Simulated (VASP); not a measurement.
# YCl (R-3m) in VASP: further runs, part 2 of 2

VASP 6.6.1. Earlier steps stand in the parts before.

### Step 3. Single point, PBEsol (28.92 Å³/atom)

This run uses another cell than the first one, of 28.92 Å³/atom.

Input file INCAR:

```
SYSTEM = YCl
ALGO = Normal
EDIFF = 1E-6
ENCUT = 520
GGA = PS
ISIF = 2
ISMEAR = -1
LASPH = .True.
LCHARG = .False.
LREAL = .False.
LWAVE = .False.
NBANDS = 26
NELM = 100
PREC = Accurate
SIGMA = 0.1
```

Input file KPOINTS:

```
k-points
0
Gamma
  10 10 10
  0 0 0
```

Input file POSCAR:

```
YCl
1.0
    1.8562399871      1.0717006562      9.6924320349
   -1.8562399871      1.0717006562      9.6924320349
    0.0000000000     -2.1434013125      9.6924320349
Y Cl
2 2
Direct
    0.2149319326      0.2149319326      0.2149319326
    0.7850680674      0.7850680674      0.7850680674
    0.3928259475      0.3928259475      0.3928259475
    0.6071740525      0.6071740525      0.6071740525
```

Potentials or basis: VASP PAW PBE potentials, release 64 (Y_sv, Cl).

Launch:

```sh
cat potpaw_PBE.64/Y_sv/POTCAR potpaw_PBE.64/Cl/POTCAR > POTCAR
mpirun -np 1 vasp_std > vasp.out
```

OUTCAR:

```text
SYSTEM = YCl
   EDIFF = 1E-6
   ENCUT = 520
   GGA = PS
   ISIF = 2
   ISMEAR = -1
   LASPH = .True.
   LREAL = .False.
   NELM = 100
   PREC = Accurate

 ion  position               nearest neighbor table
   1  0.215  0.215  0.215-   4 2.74   4 2.74   4 2.74   2 3.53   2 3.53   2 3.53
   2  0.785  0.785  0.785-   3 2.74   3 2.74   3 2.74   1 3.53   1 3.53   1 3.53
   3  0.393  0.393  0.393-   2 2.74   2 2.74   2 2.74
   4  0.607  0.607  0.607-   1 2.74   1 2.74   1 2.74

  LATTYP: Found a trigonal (rhomboedric) cell.
 ALAT       =     9.9266010264
 COS(alpha) =     0.9300645925

  Lattice vectors:

 A1 = (   1.8562399871,   1.0717006562,   9.6924320349)
 A2 = (  -1.8562399871,   1.0717006562,   9.6924320349)
 A3 = (   0.0000000000,  -2.1434013125,   9.6924320349)

Analysis of symmetry for initial positions (statically):
=====================================================================
 Subroutine PRICEL returns:
 Original cell was already a primitive cell.

 Routine SETGRP: Setting up the symmetry group for a
 trigonal (rhombohedral) supercell.

 Subroutine GETGRP returns: Found 12 space group operations
 (whereof 12 operations were pure point group operations)
 out of a pool of 12 trial point group operations.

The static configuration has the point symmetry D_3d.

Analysis of symmetry for dynamics (positions and initial velocities):
=====================================================================
 Subroutine PRICEL returns:
 Original cell was already a primitive cell.

 Routine SETGRP: Setting up the symmetry group for a
 trigonal (rhombohedral) supercell.

 Subroutine GETGRP returns: Found 12 space group operations
 (whereof 12 operations were pure point group operations)
 out of a pool of 12 trial point group operations.

The dynamic configuration has the point symmetry D_3d.

 Subroutine INISYM returns: Found 12 space group operations
 (whereof 12 operations are pure point group operations),
 and found     1 'primitive' translations

----------------------------------------------------------------------------------------

                                     Primitive cell

  volume of cell :     115.6889

  direct lattice vectors                    reciprocal lattice vectors
     1.856239987  1.071700656  9.692432035     0.269361722  0.155516063  0.034391093
    -1.856239987  1.071700656  9.692432035    -0.269361722  0.155516063  0.034391093
     0.000000000 -2.143401312  9.692432035     0.000000000 -0.311032126  0.034391093

  length of vectors
     9.926601026  9.926601026  9.926601026     0.312927676  0.312927676  0.312927676

  position of ions in fractional coordinates (direct lattice)
     0.214931933  0.214931933  0.214931933
     0.785068067  0.785068067  0.785068067
     0.392825948  0.392825948  0.392825948
     0.607174052  0.607174052  0.607174052

  ion indices of the primitive-cell ions
   primitive index   ion index
                 1           1
                 2           2
                 3           3
                 4           4

----------------------------------------------------------------------------------------

 KPOINTS: k-points

Automatic generation of k-mesh.
 Grid dimensions read from file:
 generate k-points for:   10   10   10

 Generating k-lattice:

  Cartesian coordinates                     Fractional coordinates (reciprocal lattice)
     0.026936172  0.015551606  0.003439109     0.100000000  0.000000000  0.000000000
    -0.026936172  0.015551606  0.003439109     0.000000000  0.100000000  0.000000000
     0.000000000 -0.031103213  0.003439109    -0.000000000 -0.000000000  0.100000000

  Length of vectors
     0.031292768  0.031292768  0.031292768

  Shift w.r.t. Gamma in fractional coordinates (k-lattice)
     0.000000000  0.000000000  0.000000000

 Subroutine IBZKPT returns following result:
 ===========================================

 Found    116 irreducible k-points:

 Following reciprocal coordinates:
            Coordinates               Weight
  0.000000  0.000000  0.000000      1.000000
  0.100000  0.000000  0.000000      6.000000
  0.200000  0.000000  0.000000      6.000000
  0.300000  0.000000  0.000000      6.000000
  0.400000  0.000000 -0.000000      6.000000
  0.500000  0.000000 -0.000000      3.000000
[... 16 lines left out ...]
  0.300000  0.300000  0.000000      6.000000
  0.400000  0.300000  0.000000     12.000000
 [... further k-points ...]
   k-points           NKPTS =    116   k-points in BZ     NKDIM =    116   number of bands    NBANDS=     26
   number of dos      NEDOS =    301   number of ions     NIONS =      4
   total plane-waves  NPLWV = 512000
   dimension x,y,z NGX =    80 NGY =   80 NGZ =   80
   dimension x,y,z NGXF=   160 NGYF=  160 NGZF=  160
   ions per type =               2   2
   NGX,Y,Z   is equivalent  to a cutoff of  13.40, 13.40, 13.40 a.u.
   NGXF,Y,Z  is equivalent  to a cutoff of  26.80, 26.80, 26.80 a.u.
 SYSTEM =  YCl
   PREC   = accura    normal or accurate (medium, high low for compatibility)
   ISTART =      0    job   : 0-new  1-cont  2-samecut
   ICHARG =      2    charge: 1-file 2-atom 10-const
   ISPIN  =      1    spin polarized calculation?
   LNONCOLLINEAR =      F non collinear calculations
   LSORBIT =      F    spin-orbit coupling
   LASPH  =      T    aspherical Exc in radial PAW
   ENCUT  =  520.0 eV  38.22 Ry    6.18 a.u.  18.46 18.46 18.46*2*pi/ulx,y,z
   NELM   =    100;   NELMIN=  2; NELMDL= -5     # of ELM steps
   EDIFF  = 0.1E-05   stopping-criterion for ELM
   LREAL  =      F    real-space projection
   EDIFFG = 0.1E-04   stopping-criterion for IOM
   NSW    =      0    number of steps for IOM
   IBRION =     -1    ionic relax: 0-MD 1-quasi-New 2-CG
   NFREE  =      0    steps in history (QN), initial steepest desc. (CG)
   ISIF   =      2    stress and relaxation
   ISYM   =      2    0-nonsym 1-usesym 2-fastsym
   POTIM  = 0.5000    time-step for ionic-motion
   TEBEG  =    0.0;   TEEND  =   0.0 temperature during run
   PSTRESS=    0.0 pullay stress
   NELECT =      36.0000    total number of electrons
   NUPDOWN=      -1.0000    fix difference up-down
   EMIN   =  10.00;   EMAX   =-10.00  energy-range for DOS
   EFERMI =   0.00;   METHOD = LEGACY
   ISMEAR =    -1;   SIGMA  =   0.10  broadening in eV -4-tet -1-fermi 0-gaus
   EFERMI_NEDOS =   21; number of points for ismear=-14 and -15
   IALGO  =     38    algorithm
   IMIX   =      4    mixing-type and parameters
     AMIX     =   0.40;   BMIX     =  1.00
     AMIX_MAG =   1.60;   BMIX_MAG =  1.00
  volume/ion in A,a.u.               =      28.92       195.18
  Fermi-wavevector in a.u.,A,eV,Ry     =   1.109375  2.096415 16.744871  1.230713
  Thomas-Fermi vector in A             =   2.245914
   LORBIT       =      0    0 simple, 1 ext, 2 COOP (PROOUT), +10 PAW based schemes
   GGA     = PS    functional components
   LHFCALC =     F    Hartree Fock is set to
   AEXX    =    0.0000 exact exchange contribution
   IVDW    =     0    specifies the selected vdW correction
   LEPSILON=     F    determine dielectric tensor
   LRPA    =     F    only Hartree local field effects (RPA)
 non-spin polarized calculation
  energy-cutoff  :      520.00
  volume of cell :      115.69
 maximum number of plane-waves:      3139
 NGX is ok and might be reduce to    80
   NGX = 37   NGY = 37   NGZ = 37

 number of electron      36.0000000 magnetization

 Free energy of the ion-electron system (eV)
  ---------------------------------------------------
  ext. energy  EPLUGINS =         0.00000000
  ---------------------------------------------------
  free energy    TOTEN  =       -23.65765533 eV

  energy without entropy =      -23.47207475  energy(sigma->0) =      -23.56486504

 E-fermi :   2.9557     XC(G=0):  -8.9072

 val. band max:        2.9543031101   @ k =  -0.2000   0.3000   0.2000
 cond. band min:       2.9672071161   @ k =  -0.2000   0.5000   0.2000
 fundamental gap:      0.0129040060
 Fermi energy:         2.9557449460

 k-point     1 :       0.0000    0.0000    0.0000
  band No.  band energies     occupation
      1     -39.7886      2.00000
      2     -39.7512      2.00000
      3     -20.0156      2.00000
      4     -19.7324      2.00000
      5     -19.6652      2.00000
      6     -19.6652      2.00000
[... 685 lines left out ...]
     25       7.3725      0.00000
     26       7.5871      0.00000

 [... further k-points ...]

------------------------ aborting loop because EDIFF is reached ----------------------------------------

  FORCE on cell =-STRESS in cart. coord.  units (eV):
  Direction    XX          YY          ZZ          XY          YZ          ZX
  --------------------------------------------------------------------------------------
  -------------------------------------------------------------------------------------
  Total       -0.4067335     -0.4067335     -0.0476117      0.0000000      0.0000000      0.0000000
  in kB       -5.6328587     -5.6328587     -0.6593754      0.0000000      0.0000000      0.0000000
  external PRESSURE =      -3.9750309 kB  Pullay stress =       0.0000000 kB

 VOLUME and BASIS-vectors are now :
 -----------------------------------------------------------------------------
  energy-cutoff  :      520.00
  volume of cell :      115.69
      direct lattice vectors                 reciprocal lattice vectors
     1.856239987  1.071700656  9.692432035     0.269361722  0.155516063  0.034391093
    -1.856239987  1.071700656  9.692432035    -0.269361722  0.155516063  0.034391093
     0.000000000 -2.143401312  9.692432035     0.000000000 -0.311032126  0.034391093

 POSITION                                       TOTAL-FORCE (eV/Angst)
 -----------------------------------------------------------------------------------
      0.00000     -0.00000      6.24964         0.000000      0.000000     -0.009043
      0.00000     -0.00000     22.82766         0.000000     -0.000000      0.009043
      0.00000     -0.00000     11.42232         0.000000      0.000000     -0.005180
      0.00000     -0.00000     17.65498         0.000000     -0.000000      0.005180
 -----------------------------------------------------------------------------------
    total drift:                               -0.000000      0.000000     -0.000000

  FREE ENERGIE OF THE ION-ELECTRON SYSTEM (eV)
  ---------------------------------------------------
  free  energy   TOTEN  =       -23.6576553324 eV

  energy  without entropy=      -23.4720747460  energy(sigma->0) =      -23.56486504
```

OSZICAR:

```text
N       E                     dE             d eps       ncg     rms          rms(c)
DAV:   1     0.219657581616E+03    0.21966E+03   -0.17462E+04  6072   0.128E+03
DAV:   2    -0.320028600715E+01   -0.22286E+03   -0.21497E+03  7282   0.301E+02
DAV:   3    -0.233817092994E+02   -0.20181E+02   -0.19958E+02  9842   0.688E+01
DAV:   4    -0.246346999677E+02   -0.12530E+01   -0.12493E+01  9672   0.156E+01
DAV:   5    -0.246604498537E+02   -0.25750E-01   -0.25740E-01  9002   0.211E+00    0.418E+01
DAV:   6    -0.238287272021E+02    0.83172E+00   -0.13520E+00  7150   0.598E+00    0.267E+01
DAV:   7    -0.236974705029E+02    0.13126E+00   -0.19705E+00  6792   0.650E+00    0.288E+00
DAV:   8    -0.236571842795E+02    0.40286E-01   -0.37880E-01  6658   0.322E+00    0.113E+00
DAV:   9    -0.236572650525E+02   -0.80773E-04   -0.18929E-02  8348   0.742E-01    0.380E-01
DAV:  10    -0.236574512730E+02   -0.18622E-03   -0.18197E-03  8778   0.270E-01    0.132E-01
DAV:  11    -0.236575860594E+02   -0.13479E-03   -0.53114E-04  8942   0.124E-01    0.105E-01
DAV:  12    -0.236576223737E+02   -0.36314E-04   -0.87003E-05  8488   0.457E-02    0.214E-02
DAV:  13    -0.236576547822E+02   -0.32408E-04   -0.54502E-05  7252   0.329E-02    0.292E-02
DAV:  14    -0.236576553324E+02   -0.55027E-06   -0.27957E-06  7200   0.858E-03
   1 F= -.23657655E+02 E0= -.23564865E+02  d E =-.185581E+00
```

stdout:

```text
POSCAR found type information on POSCAR Y Cl
 POSCAR found :  2 types and       4 ions
 scaLAPACK will be used
 -----------------------------------------------------------------------------
|                                                                             |
|                                                                             |
|     You enforced a specific xc type in the INCAR file but a different       |
|     I HOPE YOU KNOW WHAT YOU ARE DOING!                                     |
|                                                                             |
 -----------------------------------------------------------------------------

 LDA part: xc-table for (Slater+PW92), standard interpolation
 POSCAR, INCAR and KPOINTS ok, starting setup
 FFT: planning ... GRIDC
 FFT: planning ... GRID_SOFT
 FFT: planning ... GRID
 WAVECAR not read
 entering main loop
```

Wall time 22 min (1 thread of Intel Xeon 6975P-C (Granite Rapids), shared host); peak memory 1.2 GiB.

What came out:

| Property | Result |
| --- | --- |
| Free energy | -23.6577 eV |
| Pressure | -0.4 GPa |
| Largest force | 0.009 eV/Å |
| Band gap on the k mesh | zero (bands 18 and 19 overlap by 0.05 eV) |

Forces in eV/Å, atoms in the order of the input:
```
Y    0.000  0.000 -0.009
Y    0.000  0.000  0.009
Cl   0.000  0.000 -0.005
Cl   0.000  0.000  0.005
```

Levels at points of the mesh, in eV from the Fermi level:
```tsv
k point	band 14	band 15	band 16	band 17	band 18	band 19	band 20	band 21	band 22	band 23
(0.00, 0.00, 0.00)	-4.22	-4.16	-4.16	-2.08	-0.08	1.75	1.75	1.79	2.30	2.30
(0.50, 0.00, 0.00)	-4.80	-4.53	-4.49	-0.59	-0.27	-0.06	0.99	2.55	4.01	4.61
(0.50, 0.50, 0.00)	-4.80	-4.56	-4.46	-0.67	-0.20	-0.08	1.05	2.52	4.40	4.50
(0.50, 0.50, 0.50)	-4.20	-4.19	-4.19	-1.82	-0.34	1.73	1.73	1.79	2.32	2.32
```

Caveat: the PAW data sets were made with another functional, which shifts forces and pressure a little.
